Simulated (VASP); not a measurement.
# Mo2Rh (Fm-3m) in VASP: notebook

Mo2Rh is run at these levels: PBE; tasks: single point, relaxation of cell and atoms.

Everything below comes from runs of VASP 6.6.1. Logs are shortened: lines on timing, memory, paths and dates and some standing lists are left out, and cuts for length are marked.

**1. The cell of the first run**

It takes space group Fm-3m (No. 225, cubic). Conventional cell: a = 5.945 Å, b = 5.945 Å, c = 5.945 Å, α = 90.00°, β = 90.00°, γ = 90.00°. Within 3.4 Å of Mo (site symmetry -43m) lie 4 Rh at 2.57 Å and 6 Mo at 2.97 Å. Within 3.4 Å of Rh (site symmetry m-3m) lie 8 Mo at 2.57 Å.

The cell was generated, and may not be a known phase.

**2. Single point, PBE**

Contents of INCAR:

```
PREC = Accurate
ENCUT = 500
EDIFF = 1E-6
ISMEAR = 0
SIGMA = 0.1
LREAL = F
LASPH = T
NELM = 120
ALGO = Normal
ISIF = 2
LWAVE = F
LCHARG = F
GGA = PE
NBANDS = 28
GGA_COMPAT = F
```

Contents of KPOINTS:

```
Automatic mesh
0
Gamma
  6 6 6
```

Contents of POSCAR:

```
Mo2Rh
1.0
    0.0000000000      2.9723423600      2.9723423600
    2.9723423600      0.0000000000      2.9723423600
    2.9723423600      2.9723423600      0.0000000000
Mo Rh
2 1
Direct
    0.7500000000      0.7500000000      0.7500000000
    0.2500000000      0.2500000000      0.2500000000
    0.0000000000      0.0000000000      0.0000000000
```

Potentials or basis: VASP PAW PBE potentials, release 64 (Mo_sv, Rh_pv).

The run is started by

```bash
> cat potpaw_PBE.64/Mo_sv/POTCAR potpaw_PBE.64/Rh_pv/POTCAR > POTCAR
> mpirun -np 1 vasp_std > vasp.out
```

OUTCAR:

```text
PREC = Accurate
   ENCUT = 500
   EDIFF = 1E-6
   ISMEAR = 0
   LREAL = F
   LASPH = T
   NELM = 120
   ISIF = 2
   GGA = PE

 ion  position               nearest neighbor table
   1  0.750  0.750  0.750-   3 2.57   3 2.57   3 2.57   3 2.57   2 2.97   2 2.97   2 2.97   2 2.97
                             2 2.97   2 2.97
   2  0.250  0.250  0.250-   3 2.57   3 2.57   3 2.57   3 2.57   1 2.97   1 2.97   1 2.97   1 2.97
                             1 2.97   1 2.97
   3  0.000  0.000  0.000-   1 2.57   2 2.57   1 2.57   1 2.57   1 2.57   2 2.57   2 2.57   2 2.57

  LATTYP: Found a face centered cubic cell.
 ALAT       =     5.9446847200

  Lattice vectors:

 A1 = (   0.0000000000,   2.9723423600,   2.9723423600)
 A2 = (   2.9723423600,   0.0000000000,   2.9723423600)
 A3 = (   2.9723423600,   2.9723423600,   0.0000000000)

Analysis of symmetry for initial positions (statically):
=====================================================================
 Subroutine PRICEL returns:
 Original cell was already a primitive cell.

 Routine SETGRP: Setting up the symmetry group for a
 face centered cubic supercell.

 Subroutine GETGRP returns: Found 48 space group operations
 (whereof 48 operations were pure point group operations)
 out of a pool of 48 trial point group operations.

The static configuration has the point symmetry O_h .

Analysis of symmetry for dynamics (positions and initial velocities):
=====================================================================
 Subroutine PRICEL returns:
 Original cell was already a primitive cell.

 Routine SETGRP: Setting up the symmetry group for a
 face centered cubic supercell.

 Subroutine GETGRP returns: Found 48 space group operations
 (whereof 48 operations were pure point group operations)
 out of a pool of 48 trial point group operations.

The dynamic configuration has the point symmetry O_h .

 Subroutine INISYM returns: Found 48 space group operations
 (whereof 48 operations are pure point group operations),
 and found     1 'primitive' translations

----------------------------------------------------------------------------------------

                                     Primitive cell

  volume of cell :      52.5202

  direct lattice vectors                    reciprocal lattice vectors
     0.000000000  2.972342360  2.972342360    -0.168217500  0.168217500  0.168217500
     2.972342360  0.000000000  2.972342360     0.168217500 -0.168217500  0.168217500
     2.972342360  2.972342360  0.000000000     0.168217500  0.168217500 -0.168217500

  length of vectors
     4.203526878  4.203526878  4.203526878     0.291361256  0.291361256  0.291361256

  position of ions in fractional coordinates (direct lattice)
     0.750000000  0.750000000  0.750000000
     0.250000000  0.250000000  0.250000000
     0.000000000  0.000000000  0.000000000

  ion indices of the primitive-cell ions
   primitive index   ion index
                 1           1
                 2           2
                 3           3

----------------------------------------------------------------------------------------

 KPOINTS: Automatic mesh

Automatic generation of k-mesh.
 Grid dimensions read from file:
 generate k-points for:    6    6    6

 Generating k-lattice:

  Cartesian coordinates                     Fractional coordinates (reciprocal lattice)
    -0.028036250  0.028036250  0.028036250     0.166666667  0.000000000  0.000000000
     0.028036250 -0.028036250  0.028036250     0.000000000  0.166666667  0.000000000
     0.028036250  0.028036250 -0.028036250     0.000000000  0.000000000  0.166666667

  Length of vectors
     0.048560209  0.048560209  0.048560209

  Shift w.r.t. Gamma in fractional coordinates (k-lattice)
     0.000000000  0.000000000  0.000000000

 Subroutine IBZKPT returns following result:
 ===========================================

 Found     16 irreducible k-points:

 Following reciprocal coordinates:
            Coordinates               Weight
  0.000000  0.000000  0.000000      1.000000
  0.166667  0.000000  0.000000      8.000000
  0.333333  0.000000  0.000000      8.000000
  0.500000  0.000000  0.000000      4.000000
  0.166667  0.166667  0.000000      6.000000
  0.333333  0.166667  0.000000     24.000000
[... 8 lines left out ...]
 -0.333333  0.333333  0.166667     24.000000
 -0.333333  0.500000  0.166667     12.000000
   k-points           NKPTS =     16   k-points in BZ     NKDIM =     16   number of bands    NBANDS=     28
   number of dos      NEDOS =    301   number of ions     NIONS =      3
   total plane-waves  NPLWV =  32768
   dimension x,y,z NGX =    32 NGY =   32 NGZ =   32
   dimension x,y,z NGXF=    64 NGYF=   64 NGZF=   64
   ions per type =               2   1
   NGX,Y,Z   is equivalent  to a cutoff of  12.66, 12.66, 12.66 a.u.
   NGXF,Y,Z  is equivalent  to a cutoff of  25.31, 25.31, 25.31 a.u.
 SYSTEM =  unknown system
   PREC   = accura    normal or accurate (medium, high low for compatibility)
   ISTART =      0    job   : 0-new  1-cont  2-samecut
   ICHARG =      2    charge: 1-file 2-atom 10-const
   ISPIN  =      1    spin polarized calculation?
   LNONCOLLINEAR =      F non collinear calculations
   LSORBIT =      F    spin-orbit coupling
   LASPH  =      T    aspherical Exc in radial PAW
   ENCUT  =  500.0 eV  36.75 Ry    6.06 a.u.   7.66  7.66  7.66*2*pi/ulx,y,z
   NELM   =    120;   NELMIN=  2; NELMDL= -5     # of ELM steps
   EDIFF  = 0.1E-05   stopping-criterion for ELM
   LREAL  =      F    real-space projection
   EDIFFG = 0.1E-04   stopping-criterion for IOM
   NSW    =      0    number of steps for IOM
   IBRION =     -1    ionic relax: 0-MD 1-quasi-New 2-CG
   NFREE  =      0    steps in history (QN), initial steepest desc. (CG)
   ISIF   =      2    stress and relaxation
   ISYM   =      2    0-nonsym 1-usesym 2-fastsym
   POTIM  = 0.5000    time-step for ionic-motion
   TEBEG  =    0.0;   TEEND  =   0.0 temperature during run
   PSTRESS=    0.0 pullay stress
   NELECT =      43.0000    total number of electrons
   NUPDOWN=      -1.0000    fix difference up-down
   EMIN   =  10.00;   EMAX   =-10.00  energy-range for DOS
   EFERMI =   0.00;   METHOD = LEGACY
   ISMEAR =     0;   SIGMA  =   0.10  broadening in eV -4-tet -1-fermi 0-gaus
   EFERMI_NEDOS =   21; number of points for ismear=-14 and -15
   IALGO  =     38    algorithm
   IMIX   =      4    mixing-type and parameters
     AMIX     =   0.40;   BMIX     =  1.00
     AMIX_MAG =   1.60;   BMIX_MAG =  1.00
  volume/ion in A,a.u.               =      17.51       118.14
  Fermi-wavevector in a.u.,A,eV,Ry     =   1.531518  2.894150 31.913117  2.345548
  Thomas-Fermi vector in A             =   2.638852
   LORBIT       =      0    0 simple, 1 ext, 2 COOP (PROOUT), +10 PAW based schemes
   GGA     = PE    functional components
   LHFCALC =     F    Hartree Fock is set to
   AEXX    =    0.0000 exact exchange contribution
   IVDW    =     0    specifies the selected vdW correction
   LEPSILON=     F    determine dielectric tensor
   LRPA    =     F    only Hartree local field effects (RPA)
 non-spin polarized calculation
 Gauss-broadening in eV      SIGMA  =   0.10
  energy-cutoff  :      500.00
  volume of cell :       52.52
 maximum number of plane-waves:      1363
 NGX is ok and might be reduce to    32
   NGX = 15   NGY = 15   NGZ = 15

 number of electron      42.9999999 magnetization

 Free energy of the ion-electron system (eV)
  ---------------------------------------------------
  ext. energy  EPLUGINS =         0.00000000
  ---------------------------------------------------
  free energy    TOTEN  =       -26.83293541 eV

  energy without entropy =      -26.81290410  energy(sigma->0) =      -26.82291975

 E-fermi :  10.1802     XC(G=0): -12.4769

 val. band max:       10.1680048695   @ k =   0.3333   0.0000   0.0000
 cond. band min:      10.3497133795   @ k =  -0.3333   0.5000   0.1667
 fundamental gap:      0.1817085100
 Fermi energy:        10.1801986150

 k-point     1 :       0.0000    0.0000    0.0000
  band No.  band energies     occupation
      1     -50.8635      2.00000
      2     -50.7400      2.00000
      3     -37.0920      2.00000
      4     -37.0920      2.00000
      5     -37.0920      2.00000
      6     -25.0811      2.00000
[... 20 lines left out ...]
     27      13.5388      0.00000
     28      18.2595      0.00000

 k-point     2 :       0.1667    0.0000    0.0000
  band No.  band energies     occupation
      1     -50.8558      2.00000
      2     -50.7484      2.00000
      3     -37.0927      2.00000
      4     -37.0927      2.00000
      5     -37.0903      2.00000
      6     -25.0564      2.00000
[... 20 lines left out ...]
     27      13.1880      0.00000
     28      17.7579      0.00000

 k-point     3 :       0.3333    0.0000    0.0000
  band No.  band energies     occupation
      1     -50.8341      2.00000
      2     -50.7714      2.00000
      3     -37.0941      2.00000
      4     -37.0941      2.00000
      5     -37.0869      2.00000
      6     -24.9895      2.00000
[... 20 lines left out ...]
     27      12.4299      0.00000
     28      14.6808      0.00000

 k-point     4 :       0.5000    0.0000    0.0000
  band No.  band energies     occupation
      1     -50.8043      2.00000
      2     -50.8018      2.00000
      3     -37.0948      2.00000
      4     -37.0948      2.00000
      5     -37.0851      2.00000
      6     -24.9195      2.00000
[... 20 lines left out ...]
     27      11.9731      0.00000
     28      13.1651      0.00000

 k-point     5 :       0.1667    0.1667    0.0000
  band No.  band energies     occupation
      1     -50.8540      2.00000
      2     -50.7503      2.00000
      3     -37.0936      2.00000
      4     -37.0936      2.00000
      5     -37.0885      2.00000
      6     -25.0836      2.00000
[... 20 lines left out ...]
     27      13.5053      0.00000
     28      18.3347      0.00000

 k-point     6 :       0.3333    0.1667    0.0000
  band No.  band energies     occupation
      1     -50.8390      2.00000
      2     -50.7663      2.00000
      3     -37.0951      2.00000
      4     -37.0941      2.00000
      5     -37.0860      2.00000
      6     -25.0629      2.00000
[... 20 lines left out ...]
     27      12.9058      0.00000
     28      15.6448      0.00000

 k-point     7 :       0.5000    0.1667    0.0000
  band No.  band energies     occupation
      1     -50.8138      2.00000
      2     -50.7924      2.00000
      3     -37.0957      2.00000
      4     -37.0932      2.00000
      5     -37.0858      2.00000
      6     -25.0345      2.00000
[... 20 lines left out ...]
     27      12.1877      0.00000
     28      13.3185      0.00000

 k-point     8 :      -0.3333    0.1667    0.0000
  band No.  band energies     occupation
      1     -50.8212      2.00000
      2     -50.7848      2.00000
      3     -37.0948      2.00000
      4     -37.0928      2.00000
      5     -37.0872      2.00000
      6     -25.0826      2.00000
[... 20 lines left out ...]
     27      12.5751      0.00000
     28      14.1510      0.00000

 k-point     9 :      -0.1667    0.1667    0.0000
  band No.  band energies     occupation
      1     -50.8442      2.00000
      2     -50.7608      2.00000
      3     -37.0935      2.00000
      4     -37.0933      2.00000
      5     -37.0886      2.00000
      6     -25.0907      2.00000
[... 20 lines left out ...]
     27      12.9750      0.00000
     28      17.0891      0.00000

 k-point    10 :       0.3333    0.3333    0.0000
  band No.  band energies     occupation
      1     -50.8350      2.00000
      2     -50.7708      2.00000
      3     -37.0968      2.00000
      4     -37.0968      2.00000
      5     -37.0815      2.00000
      6     -25.0879      2.00000
[... 20 lines left out ...]
     27      13.4392      0.00000
     28      15.5009      0.00000

 k-point    11 :       0.5000    0.3333    0.0000
  band No.  band energies     occupation
      1     -50.8222      2.00000
      2     -50.7842      2.00000
      3     -37.0975      2.00000
      4     -37.0959      2.00000
      5     -37.0812      2.00000
      6     -25.1393      2.00000
[... 20 lines left out ...]
     27      12.6513      0.00000
     28      13.4589      0.00000

 k-point    12 :      -0.3333    0.3333    0.0000
  band No.  band energies     occupation
      1     -50.8036      2.00000
      2     -50.8029      2.00000
      3     -37.0965      2.00000
      4     -37.0917      2.00000
      5     -37.0863      2.00000
      6     -25.1409      2.00000
[... 20 lines left out ...]
     27      12.7051      0.00000
     28      13.4229      0.00000

 k-point    13 :       0.5000    0.5000    0.0000
  band No.  band energies     occupation
      1     -50.8255      2.00000
      2     -50.7810      2.00000
      3     -37.0984      2.00000
      4     -37.0984      2.00000
      5     -37.0779      2.00000
      6     -25.1794      2.00000
[... 20 lines left out ...]
     27      12.8992      0.00000
     28      12.8992      0.00000

 k-point    14 :       0.5000    0.3333    0.1667
  band No.  band energies     occupation
      1     -50.8244      2.00000
      2     -50.7818      2.00000
      3     -37.0964      2.00000
      4     -37.0932      2.00000
      5     -37.0851      2.00000
      6     -25.1062      2.00000
[... 20 lines left out ...]
     27      12.8698      0.00000
     28      14.8426      0.00000

 k-point    15 :      -0.3333    0.3333    0.1667
  band No.  band energies     occupation
      1     -50.8036      2.00000
      2     -50.8029      2.00000
      3     -37.0972      2.00000
      4     -37.0897      2.00000
      5     -37.0875      2.00000
      6     -25.1170      2.00000
[... 20 lines left out ...]
     27      12.5992      0.00000
     28      13.1406      0.00000

 k-point    16 :      -0.3333    0.5000    0.1667
  band No.  band energies     occupation
      1     -50.8144      2.00000
      2     -50.7922      2.00000
      3     -37.0984      2.00000
      4     -37.0932      2.00000
      5     -37.0829      2.00000
      6     -25.1616      2.00000
[... 20 lines left out ...]
     27      12.7815      0.00000
     28      13.1588      0.00000

------------------------ aborting loop because EDIFF is reached ----------------------------------------

  FORCE on cell =-STRESS in cart. coord.  units (eV):
  Direction    XX          YY          ZZ          XY          YZ          ZX
  --------------------------------------------------------------------------------------
  -------------------------------------------------------------------------------------
  Total        1.4790209      1.4790209      1.4790209      0.0000000      0.0000000      0.0000000
  in kB       45.1188900     45.1188900     45.1188900      0.0000000      0.0000000      0.0000000
  external PRESSURE =      45.1188900 kB  Pullay stress =       0.0000000 kB

 VOLUME and BASIS-vectors are now :
 -----------------------------------------------------------------------------
  energy-cutoff  :      500.00
  volume of cell :       52.52
      direct lattice vectors                 reciprocal lattice vectors
     0.000000000  2.972342360  2.972342360    -0.168217500  0.168217500  0.168217500
     2.972342360  0.000000000  2.972342360     0.168217500 -0.168217500  0.168217500
     2.972342360  2.972342360  0.000000000     0.168217500  0.168217500 -0.168217500

 POSITION                                       TOTAL-FORCE (eV/Angst)
 -----------------------------------------------------------------------------------
      4.45851      4.45851      4.45851         0.000000      0.000000      0.000000
      1.48617      1.48617      1.48617        -0.000000     -0.000000     -0.000000
      0.00000      0.00000      0.00000         0.000000     -0.000000      0.000000
 -----------------------------------------------------------------------------------
    total drift:                                0.000000     -0.000000      0.000000

  FREE ENERGIE OF THE ION-ELECTRON SYSTEM (eV)
  ---------------------------------------------------
  free  energy   TOTEN  =       -26.8329354095 eV

  energy  without entropy=      -26.8129040970  energy(sigma->0) =      -26.82291975
```

Run time: 18 s. Hardware: 1 thread of Intel Xeon Platinum 8259CL at 2.50GHz (Skylake/Cascade Lake), shared host; peak memory 0.18 GiB.

What came out:

```
Free energy            : -26.8329 eV
Pressure               : 4.5 GPa
Band gap on the k mesh : zero (an odd number of electrons rules out a gap without spin polarisation)
```

Caveat: the cell stands under pressure.

[end of part 1 of 2]

The gap in the log of VASP goes by the Fermi energy; the results here count the filled bands.